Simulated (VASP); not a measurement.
# LuSi2Rh2 (I4/mmm) in VASP: single point with PBEsol

Aim: the single point of LuSi2Rh2 with PBEsol.

Program: VASP 6.6.1. These are calculated values, not measurements. Logs are shortened: lines on timing, memory, paths and dates and some standing lists are left out, and cuts for length are marked.

## Step 1: The cell of the first run

Symmetry: I4/mmm, No. 139, tetragonal system. Conventional cell: a = 4.002 Å, b = 4.002 Å, c = 9.823 Å, α = 90.00°, β = 90.00°, γ = 90.00°. Si (site symmetry 4mm) has 4 Rh at 2.28 Å and 1 Si at 2.71 Å within 3.0 Å. Within 4.1 Å of Lu (site symmetry 4/mmm) lie 10 Si at 3.14 to 3.56 Å and 8 Rh at 3.17 Å and 4 Lu at 4.00 Å. Within 3.0 Å of Rh (site symmetry -4m2) lie 4 Si at 2.28 Å and 4 Rh at 2.83 Å.

## Step 2: Single point, PBEsol

The input, INCAR:

```
  ALGO = Normal
  EDIFF = 1E-6
  ENCUT = 520
  GGA = PS
  ISIF = 2
  ISMEAR = -1
  LASPH = T
  LCHARG = F
  LREAL = F
  LWAVE = F
  NBANDS = 40
  NELM = 80
  PREC = Accurate
  SIGMA = 0.0908
```

The input, KPOINTS:

```
k-points
0
Gamma
  9 9 9
```

The input, POSCAR:

```
LuSi2Rh2
1.0
    0.0000000000      4.0022740000      0.0000000000
    4.0022740000      0.0000000000      0.0000000000
    2.0011370000      2.0011370000     -4.9116540000
Si Lu Rh
2 1 2
Direct
    0.3620000000      0.3620000000      0.2760000000
    0.6380000000      0.6380000000      0.7240000000
    0.0000000000      0.0000000000      0.0000000000
    0.7500000000      0.2500000000      0.5000000000
    0.2500000000      0.7500000000      0.5000000000
```

Potentials or basis: VASP PAW PBE potentials, release 64 (Si, Lu, Rh_pv).

The run is started by

```console
$ cat potpaw_PBE.64/Si/POTCAR potpaw_PBE.64/Lu/POTCAR potpaw_PBE.64/Rh_pv/POTCAR > POTCAR
$ mpirun -np 1 vasp_std > vasp.out
```

OUTCAR:

```text
EDIFF = 1E-6
   ENCUT = 520
   GGA = PS
   ISIF = 2
   ISMEAR = -1
   LASPH = T
   LREAL = F
   NELM = 80
   PREC = Accurate

 ion  position               nearest neighbor table
   1  0.362  0.362  0.276-   4 2.28   5 2.28   5 2.28   4 2.28   2 2.71   3 3.14   3 3.14   3 3.14
                             3 3.14
   2  0.638  0.638  0.724-   4 2.28   5 2.28   5 2.28   4 2.28   1 2.71   3 3.14   3 3.14   3 3.14
                             3 3.14
   3  0.000  0.000  0.000-   2 3.14   1 3.14   2 3.14   1 3.14   1 3.14   2 3.14   2 3.14   1 3.14
                             5 3.17   4 3.17   5 3.17   4 3.17   4 3.17   5 3.17   5 3.17   4 3.17
   4  0.750  0.250  0.500-   1 2.28   2 2.28   1 2.28   2 2.28   5 2.83   5 2.83   5 2.83   5 2.83
                             3 3.17   3 3.17   3 3.17   3 3.17
   5  0.250  0.750  0.500-   1 2.28   2 2.28   1 2.28   2 2.28   4 2.83   4 2.83   4 2.83   4 2.83
                             3 3.17   3 3.17   3 3.17   3 3.17

  LATTYP: Found a body centered tetragonal cell.
 ALAT       =     4.0022740000
 C/A-ratio  =     2.4544316556

  Lattice vectors:

 A1 = (  -2.0011370000,   2.0011370000,   4.9116540000)
 A2 = (   2.0011370000,  -2.0011370000,   4.9116540000)
 A3 = (   2.0011370000,   2.0011370000,  -4.9116540000)

Analysis of symmetry for initial positions (statically):
=====================================================================
 Subroutine PRICEL returns:
 Original cell was already a primitive cell.

 Routine SETGRP: Setting up the symmetry group for a
 body centered tetragonal supercell.

 Subroutine GETGRP returns: Found 16 space group operations
 (whereof 16 operations were pure point group operations)
 out of a pool of 16 trial point group operations.

The static configuration has the point symmetry D_4h.

Analysis of symmetry for dynamics (positions and initial velocities):
=====================================================================
 Subroutine PRICEL returns:
 Original cell was already a primitive cell.

 Routine SETGRP: Setting up the symmetry group for a
 body centered tetragonal supercell.

 Subroutine GETGRP returns: Found 16 space group operations
 (whereof 16 operations were pure point group operations)
 out of a pool of 16 trial point group operations.

The dynamic configuration has the point symmetry D_4h.

 Subroutine INISYM returns: Found 16 space group operations
 (whereof 16 operations are pure point group operations),
 and found     1 'primitive' translations

----------------------------------------------------------------------------------------

                                     Primitive cell

  volume of cell :      78.6758

  direct lattice vectors                    reciprocal lattice vectors
     0.000000000  4.002274000  0.000000000     0.000000000  0.249857956  0.101798702
     4.002274000  0.000000000  0.000000000     0.249857956  0.000000000  0.101798702
     2.001137000  2.001137000 -4.911654000     0.000000000  0.000000000 -0.203597403

  length of vectors
     4.002274000  4.002274000  5.668636838     0.269799877  0.269799877  0.203597403

  position of ions in fractional coordinates (direct lattice)
     0.362000000  0.362000000  0.276000000
     0.638000000  0.638000000  0.724000000
     0.000000000  0.000000000  0.000000000
     0.750000000  0.250000000  0.500000000
     0.250000000  0.750000000  0.500000000

  ion indices of the primitive-cell ions
   primitive index   ion index
                 1           1
                 2           2
                 3           3
                 4           4
                 5           5

----------------------------------------------------------------------------------------

 KPOINTS: k-points

Automatic generation of k-mesh.
 Grid dimensions read from file:
 generate k-points for:    9    9    9

 Generating k-lattice:

  Cartesian coordinates                     Fractional coordinates (reciprocal lattice)
     0.000000000  0.027761995  0.011310967     0.111111111  0.000000000  0.000000000
     0.027761995  0.000000000  0.011310967     0.000000000  0.111111111  0.000000000
     0.000000000  0.000000000 -0.022621934     0.000000000  0.000000000  0.111111111

  Length of vectors
     0.029977764  0.029977764  0.022621934

  Shift w.r.t. Gamma in fractional coordinates (k-lattice)
     0.000000000  0.000000000  0.000000000

 Subroutine IBZKPT returns following result:
 ===========================================

 Found     75 irreducible k-points:

 Following reciprocal coordinates:
            Coordinates               Weight
  0.000000  0.000000  0.000000      1.000000
  0.111111  0.000000 -0.000000      8.000000
  0.222222  0.000000 -0.000000      8.000000
  0.333333  0.000000 -0.000000      8.000000
  0.444444  0.000000 -0.000000      8.000000
  0.111111  0.111111 -0.000000      8.000000
[... 16 lines left out ...]
 -0.333333  0.333333  0.000000      4.000000
  0.444444  0.444444 -0.000000      8.000000
 [... further k-points ...]
   k-points           NKPTS =     75   k-points in BZ     NKDIM =     75   number of bands    NBANDS=     40
   number of dos      NEDOS =    301   number of ions     NIONS =      5
   total plane-waves  NPLWV =  37800
   dimension x,y,z NGX =    30 NGY =   30 NGZ =   42
   dimension x,y,z NGXF=    60 NGYF=   60 NGZF=   84
   ions per type =               2   1   2
   NGX,Y,Z   is equivalent  to a cutoff of  12.46, 12.46, 12.32 a.u.
   NGXF,Y,Z  is equivalent  to a cutoff of  24.92, 24.92, 24.63 a.u.
 SYSTEM =  unknown system
   PREC   = accura    normal or accurate (medium, high low for compatibility)
   ISTART =      0    job   : 0-new  1-cont  2-samecut
   ICHARG =      2    charge: 1-file 2-atom 10-const
   ISPIN  =      1    spin polarized calculation?
   LNONCOLLINEAR =      F non collinear calculations
   LSORBIT =      F    spin-orbit coupling
   LASPH  =      T    aspherical Exc in radial PAW
   ENCUT  =  520.0 eV  38.22 Ry    6.18 a.u.   7.44  7.44 10.54*2*pi/ulx,y,z
   NELM   =     80;   NELMIN=  2; NELMDL= -5     # of ELM steps
   EDIFF  = 0.1E-05   stopping-criterion for ELM
   LREAL  =      F    real-space projection
   EDIFFG = 0.1E-04   stopping-criterion for IOM
   NSW    =      0    number of steps for IOM
   IBRION =     -1    ionic relax: 0-MD 1-quasi-New 2-CG
   NFREE  =      0    steps in history (QN), initial steepest desc. (CG)
   ISIF   =      2    stress and relaxation
   ISYM   =      2    0-nonsym 1-usesym 2-fastsym
   POTIM  = 0.5000    time-step for ionic-motion
   TEBEG  =    0.0;   TEEND  =   0.0 temperature during run
   PSTRESS=    0.0 pullay stress
   NELECT =      63.0000    total number of electrons
   NUPDOWN=      -1.0000    fix difference up-down
   EMIN   =  10.00;   EMAX   =-10.00  energy-range for DOS
   EFERMI =   0.00;   METHOD = LEGACY
   ISMEAR =    -1;   SIGMA  =   0.09  broadening in eV -4-tet -1-fermi 0-gaus
   EFERMI_NEDOS =   21; number of points for ismear=-14 and -15
   IALGO  =     38    algorithm
   IMIX   =      4    mixing-type and parameters
     AMIX     =   0.40;   BMIX     =  1.00
     AMIX_MAG =   1.60;   BMIX_MAG =  1.00
  volume/ion in A,a.u.               =      15.74       106.19
  Fermi-wavevector in a.u.,A,eV,Ry     =   1.520225  2.872809 31.444209  2.311084
  Thomas-Fermi vector in A             =   2.629104
   LORBIT       =      0    0 simple, 1 ext, 2 COOP (PROOUT), +10 PAW based schemes
   GGA     = PS    functional components
   LHFCALC =     F    Hartree Fock is set to
   AEXX    =    0.0000 exact exchange contribution
   IVDW    =     0    specifies the selected vdW correction
   LEPSILON=     F    determine dielectric tensor
   LRPA    =     F    only Hartree local field effects (RPA)
 non-spin polarized calculation
  energy-cutoff  :      520.00
  volume of cell :       78.68
 maximum number of plane-waves:      2150
 NGX is ok and might be reduce to    30
   NGX = 15   NGY = 15   NGZ = 21

 number of electron      62.9999978 magnetization

 Free energy of the ion-electron system (eV)
  ---------------------------------------------------
  ext. energy  EPLUGINS =         0.00000000
  ---------------------------------------------------
  free energy    TOTEN  =       -37.80323720 eV

  energy without entropy =      -37.74129996  energy(sigma->0) =      -37.77226858

 E-fermi :   8.9312     XC(G=0): -12.4180

 val. band max:        8.9282819407   @ k =  -0.1111   0.0000   0.3333
 cond. band min:       8.9329183131   @ k =  -0.3333  -0.3333   0.1111
 fundamental gap:      0.0046363724
 Fermi energy:         8.9312104262

 k-point     1 :       0.0000    0.0000    0.0000
  band No.  band energies     occupation
      1     -47.4815      2.00000
      2     -38.4424      2.00000
      3     -38.4424      2.00000
      4     -38.2147      2.00000
      5     -38.2147      2.00000
      6     -38.0941      2.00000
[... 32 lines left out ...]
     39      14.2918      0.00000
     40      14.5848      0.00000

 k-point     2 :       0.1111    0.0000   -0.0000
  band No.  band energies     occupation
      1     -47.4813      2.00000
      2     -38.4362      2.00000
      3     -38.4356      2.00000
      4     -38.2223      2.00000
      5     -38.2216      2.00000
      6     -38.0924      2.00000
[... 32 lines left out ...]
     39      13.9763      0.00000
     40      14.5403      0.00000

 k-point     3 :       0.2222    0.0000   -0.0000
  band No.  band energies     occupation
      1     -47.4810      2.00000
      2     -38.4183      2.00000
      3     -38.4160      2.00000
      4     -38.2439      2.00000
      5     -38.2416      2.00000
      6     -38.0874      2.00000
[... 853 lines left out ...]
  band No.  band energies     occupation
      1     -47.4797      2.00000
      2     -38.4671      2.00000
      3     -38.4107      2.00000
      4     -38.2548      2.00000
      5     -38.1972      2.00000
      6     -38.0728      2.00000
[... 32 lines left out ...]
     39      13.7761      0.00000
     40      14.2577      0.00000

 k-point    24 :       0.4444    0.4444   -0.0000
  band No.  band energies     occupation
      1     -47.4792      2.00000
      2     -38.4741      2.00000
      3     -38.4675      2.00000
      4     -38.1990      2.00000
      5     -38.1920      2.00000
      6     -38.0668      2.00000
[... 32 lines left out ...]
     39      14.3853      0.00000
     40      14.4293      0.00000

 [... further k-points ...]

------------------------ aborting loop because EDIFF is reached ----------------------------------------

  FORCE on cell =-STRESS in cart. coord.  units (eV):
  Direction    XX          YY          ZZ          XY          YZ          ZX
  --------------------------------------------------------------------------------------
  -------------------------------------------------------------------------------------
  Total        4.0826018      4.0826018      2.2990385      0.0000000     -0.0000000      0.0000000
  in kB       83.1392698     83.1392698     46.8182770      0.0000000     -0.0000000      0.0000000
  external PRESSURE =      71.0322722 kB  Pullay stress =       0.0000000 kB

 VOLUME and BASIS-vectors are now :
 -----------------------------------------------------------------------------
  energy-cutoff  :      520.00
  volume of cell :       78.68
      direct lattice vectors                 reciprocal lattice vectors
     0.000000000  4.002274000  0.000000000     0.000000000  0.249857956  0.101798702
     4.002274000  0.000000000  0.000000000     0.249857956  0.000000000  0.101798702
     2.001137000  2.001137000 -4.911654000     0.000000000  0.000000000 -0.203597403

 POSITION                                       TOTAL-FORCE (eV/Angst)
 -----------------------------------------------------------------------------------
      2.00114      2.00114     -1.35562        -0.000000     -0.000000      3.247639
      4.00227      4.00227     -3.55604         0.000000      0.000000     -3.247639
      0.00000      0.00000      0.00000         0.000000     -0.000000      0.000000
      2.00114      4.00227     -2.45583        -0.000000     -0.000000      0.000000
      4.00227      2.00114     -2.45583         0.000000      0.000000     -0.000000
 -----------------------------------------------------------------------------------
    total drift:                                0.000000     -0.000000     -0.000000

  FREE ENERGIE OF THE ION-ELECTRON SYSTEM (eV)
  ---------------------------------------------------
  free  energy   TOTEN  =       -37.8032372044 eV

  energy  without entropy=      -37.7412999625  energy(sigma->0) =      -37.77226858
```

Run time: 2 min. Hardware: 1 thread of Intel Xeon 6975P-C (Granite Rapids), shared host; peak memory 0.35 GiB.

Results:

```yaml
Free_energy: -37.8032 eV
Pressure: 7.1 GPa
Largest_force: 3.248 eV/Å
Band_gap_on_the_k_mesh: zero (an odd number of electrons rules out a gap without spin polarisation)
```

Forces in eV/Å, atoms in the order of the input:
```
Si   0.000  0.000  3.248
Si   0.000  0.000 -3.248
Lu   0.000  0.000  0.000
Rh   0.000  0.000  0.000
Rh   0.000  0.000  0.000
```

Stress tensor (GPa, compression positive):
```
8.31 0.00 0.00
0.00 8.31 0.00
0.00 0.00 4.68
```

Caveat: the cell stands under pressure; the PAW data sets were made with another functional, which shifts forces and pressure a little; spin-orbit coupling is left out, which moves the levels of the heavy elements.
